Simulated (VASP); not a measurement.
# Ba2Zn in VASP: single point with PBEsol

Aim: the single point of Ba2Zn with PBEsol.

All numbers are computed with VASP 6.6.1; they aren't measurements. Logs are shortened: lines on timing, memory, paths and dates and some standing lists are left out, and cuts for length are marked.

## Step 1: The cell of the first run

The cell holds a slab with vacuum, 6 atoms: a = 4.151 Å, b = 4.151 Å, c = 27.454 Å, α = 90.00°, β = 90.00°, γ = 90.00°.

## Step 2: Single point, PBEsol

The input, INCAR:

```
SYSTEM = Ba2Zn
ALGO     = Normal         ! electronic algorithm
EDIFF    = 1E-6           ! SCF threshold, eV
ENCUT    = 520            ! plane-wave cutoff, eV
GGA      = PS             ! functional
ISIF     = 2              ! what is computed and relaxed
ISMEAR   = -1             ! smearing method
LASPH    = .TRUE.         ! aspherical terms in the spheres
LCHARG   = .TRUE.         ! write CHGCAR
LELF     = .TRUE.         ! ELF
LREAL    = .FALSE.        ! projectors in reciprocal space
LVHAR    = .TRUE.       
LWAVE    = .FALSE.        ! write WAVECAR
NBANDS   = 41             ! bands
NELM     = 80             ! most SCF steps
PREC     = Accurate       ! precision mode
SIGMA    = 0.05           ! smearing width, eV
```

The input, KPOINTS:

```
k-points
0
G
  10 10 1
  0 0 0
```

The input, POSCAR:

```
Ba2Zn
1.0
    4.1508984700      0.0000000000      0.0000000000
    0.0000000000      4.1508984700      0.0000000000
    0.0000000000      0.0000000000     27.4540177685
Ba Zn
4 2
Direct
    0.5000000000      0.5000000000      0.7024772758
    0.5000000000      0.5000000000      0.5688100560
    1.0000000000      1.0000000000      0.4311899440
    1.0000000000      1.0000000000      0.2975227242
    1.0000000000      1.0000000000      0.6373393040
    0.5000000000      0.5000000000      0.3626606960
```

Potentials or basis: VASP PAW PBE potentials, release 64 (Ba_sv, Zn).

Started as:

```
> cat potpaw_PBE.64/Ba_sv/POTCAR potpaw_PBE.64/Zn/POTCAR > POTCAR
> mpirun -np 1 vasp_std > vasp.out
```

OUTCAR:

```text
SYSTEM = Ba2Zn
   EDIFF = 1E-6
   ENCUT = 520
   GGA = PS
   ISIF = 2
   ISMEAR = -1
   LASPH = .TRUE.
   LREAL = .FALSE.
   NELM = 80
   PREC = Accurate

 ion  position               nearest neighbor table
   1  0.500  0.500  0.702-   5 3.44   5 3.44   5 3.44   5 3.44   2 3.67
   2  0.500  0.500  0.569-   5 3.49   5 3.49   5 3.49   5 3.49   1 3.67
   3  0.000  0.000  0.431-   6 3.49   6 3.49   6 3.49   6 3.49   4 3.67
   4  0.000  0.000  0.298-   6 3.44   6 3.44   6 3.44   6 3.44   3 3.67
   5  0.000  0.000  0.637-   1 3.44   1 3.44   1 3.44   1 3.44   2 3.49   2 3.49   2 3.49   2 3.49

   6  0.500  0.500  0.363-   4 3.44   4 3.44   4 3.44   4 3.44   3 3.49   3 3.49   3 3.49   3 3.49

  LATTYP: Found a simple tetragonal cell.
 ALAT       =     4.1508984700
 C/A-ratio  =     6.6139940466

  Lattice vectors:

 A1 = (   4.1508984700,   0.0000000000,   0.0000000000)
 A2 = (   0.0000000000,   4.1508984700,   0.0000000000)
 A3 = (   0.0000000000,   0.0000000000,  27.4540177685)

Analysis of symmetry for initial positions (statically):
=====================================================================
 Subroutine PRICEL returns:
 Original cell was already a primitive cell.

 Routine SETGRP: Setting up the symmetry group for a
 simple tetragonal supercell.

 Subroutine GETGRP returns: Found 16 space group operations
 (whereof  8 operations were pure point group operations)
 out of a pool of 16 trial point group operations.

The static configuration has the point symmetry C_4v.
 The point group associated with its full space group is D_4h.

Analysis of symmetry for dynamics (positions and initial velocities):
=====================================================================
 Subroutine PRICEL returns:
 Original cell was already a primitive cell.

 Routine SETGRP: Setting up the symmetry group for a
 simple tetragonal supercell.

 Subroutine GETGRP returns: Found 16 space group operations
 (whereof  8 operations were pure point group operations)
 out of a pool of 16 trial point group operations.

The dynamic configuration has the point symmetry C_4v.
 The point group associated with its full space group is D_4h.

 Subroutine INISYM returns: Found 16 space group operations
 (whereof  8 operations are pure point group operations),
 and found     1 'primitive' translations

----------------------------------------------------------------------------------------

                                     Primitive cell

  volume of cell :     473.0316
[... 95 lines left out ...]
   EDIFFG = 0.1E-04   stopping-criterion for IOM
   NSW    =      0    number of steps for IOM
   IBRION =     -1    ionic relax: 0-MD 1-quasi-New 2-CG
   NFREE  =      0    steps in history (QN), initial steepest desc. (CG)
   ISIF   =      2    stress and relaxation
   ISYM   =      2    0-nonsym 1-usesym 2-fastsym
   POTIM  = 0.5000    time-step for ionic-motion
   TEBEG  =    0.0;   TEEND  =   0.0 temperature during run
   PSTRESS=    0.0 pullay stress
   NELECT =      64.0000    total number of electrons
   NUPDOWN=      -1.0000    fix difference up-down
   EMIN   =  10.00;   EMAX   =-10.00  energy-range for DOS
   EFERMI =   0.00;   METHOD = LEGACY
   ISMEAR =    -1;   SIGMA  =   0.05  broadening in eV -4-tet -1-fermi 0-gaus
   EFERMI_NEDOS =   21; number of points for ismear=-14 and -15
   IALGO  =     38    algorithm
   IMIX   =      4    mixing-type and parameters
     AMIX     =   0.40;   BMIX     =  1.00
     AMIX_MAG =   1.60;   BMIX_MAG =  1.00
  volume/ion in A,a.u.               =      78.84       532.03
  Fermi-wavevector in a.u.,A,eV,Ry     =   0.840436  1.588194  9.610245  0.706333
  Thomas-Fermi vector in A             =   1.954818
   LORBIT       =      0    0 simple, 1 ext, 2 COOP (PROOUT), +10 PAW based schemes
   GGA     = PS    functional components
   LHFCALC =     F    Hartree Fock is set to
   AEXX    =    0.0000 exact exchange contribution
   IVDW    =     0    specifies the selected vdW correction
   LEPSILON=     F    determine dielectric tensor
   LRPA    =     F    only Hartree local field effects (RPA)
 non-spin polarized calculation
  energy-cutoff  :      520.00
  volume of cell :      473.03
 maximum number of plane-waves:     12788
 NGX is ok and might be reduce to    32
   NGX = 15   NGY = 15   NGZ =103

 number of electron      63.9999975 magnetization

 Free energy of the ion-electron system (eV)
  ---------------------------------------------------
  ext. energy  EPLUGINS =         0.00000000
  ---------------------------------------------------
  free energy    TOTEN  =       -11.80608795 eV

  energy without entropy =      -11.76520427  energy(sigma->0) =      -11.78564611

 E-fermi :  -0.1300     XC(G=0):  -5.0504

 val. band max:       -0.1480855610   @ k =   0.3000   0.3000   0.0000
 cond. band min:      -0.0696214153   @ k =   0.2000   0.1000   0.0000
 fundamental gap:      0.0784641458
 Fermi energy:        -0.1300417328

 k-point     1 :       0.0000    0.0000    0.0000
  band No.  band energies     occupation
      1     -28.8642      2.00000
      2     -28.8640      2.00000
      3     -28.6275      2.00000
      4     -28.6166      2.00000
      5     -14.4494      2.00000
      6     -14.4097      2.00000
[... 913 lines left out ...]
     40       2.2761      0.00000
     41       2.2850      0.00000

------------------------ aborting loop because EDIFF is reached ----------------------------------------

  FORCE on cell =-STRESS in cart. coord.  units (eV):
  Direction    XX          YY          ZZ          XY          YZ          ZX
  --------------------------------------------------------------------------------------
  -------------------------------------------------------------------------------------
  Total       -1.8161358     -1.8161358      0.1641795      0.0000000     -0.0000000      0.0000000
  in kB       -6.1513263     -6.1513263      0.5560828      0.0000000     -0.0000000      0.0000000
  external PRESSURE =      -3.9155233 kB  Pullay stress =       0.0000000 kB

 VOLUME and BASIS-vectors are now :
 -----------------------------------------------------------------------------
  energy-cutoff  :      520.00
  volume of cell :      473.03
      direct lattice vectors                 reciprocal lattice vectors
     4.150898470  0.000000000  0.000000000     0.240911698  0.000000000  0.000000000
     0.000000000  4.150898470  0.000000000     0.000000000  0.240911698  0.000000000
     0.000000000  0.000000000 27.454017769     0.000000000  0.000000000  0.036424541

 POSITION                                       TOTAL-FORCE (eV/Angst)
 -----------------------------------------------------------------------------------
      2.07545      2.07545     19.28582         0.000000      0.000000      0.076569
      2.07545      2.07545     15.61612        -0.000000     -0.000000     -0.162894
      0.00000      0.00000     11.83790        -0.000000      0.000000      0.162894
      0.00000      0.00000      8.16819        -0.000000     -0.000000     -0.076569
      0.00000      0.00000     17.49752        -0.000000      0.000000     -0.009182
      2.07545      2.07545      9.95649        -0.000000      0.000000      0.009182
 -----------------------------------------------------------------------------------
    total drift:                                0.000000      0.000000      0.000000

  FREE ENERGIE OF THE ION-ELECTRON SYSTEM (eV)
  ---------------------------------------------------
  free  energy   TOTEN  =       -11.8060879524 eV

  energy  without entropy=      -11.7652042722  energy(sigma->0) =      -11.78564611
```

OSZICAR:

```text
N       E                     dE             d eps       ncg     rms          rms(c)
DAV:   1     0.555354089764E+03    0.55535E+03   -0.25470E+04  1810   0.129E+03
DAV:   2     0.603811261135E+02   -0.49497E+03   -0.48323E+03  2186   0.299E+02
DAV:   3    -0.103635267789E+02   -0.70745E+02   -0.70159E+02  2258   0.119E+02
[... 15 lines left out ...]
DAV:  19    -0.118060448183E+02   -0.41790E-04   -0.70853E-06  1655   0.546E-03    0.182E-03
DAV:  20    -0.118060805084E+02   -0.35690E-04   -0.44534E-06  1443   0.395E-03    0.832E-04
DAV:  21    -0.118060850184E+02   -0.45100E-05   -0.43142E-07  1481   0.175E-03    0.443E-04
DAV:  22    -0.118060877229E+02   -0.27045E-05   -0.35701E-07  1363   0.944E-04    0.177E-04
DAV:  23    -0.118060879524E+02   -0.22949E-06   -0.40445E-08  1325   0.563E-04
   1 F= -.11806088E+02 E0= -.11785646E+02  d E =-.408837E-01
```

Wall time 8.2 min (1 thread of AMD EPYC 7R13 (Zen 3), shared host); peak memory 0.67 GiB.

Results:

```
Free energy            : -11.8061 eV
Largest force          : 0.163 eV/Å
Band gap on the k mesh : zero (bands 32 and 33 overlap by 1.02 eV)
```

Forces on the atoms (eV/Å):
```
Ba   0.000  0.000  0.077
Ba   0.000  0.000 -0.163
Ba   0.000  0.000  0.163
Ba   0.000  0.000 -0.077
Zn   0.000  0.000 -0.009
Zn   0.000  0.000  0.009
```

Caveat: the PAW data sets were made with another functional, which shifts forces and pressure a little; spin-orbit coupling is left out, which moves the levels of the heavy elements.
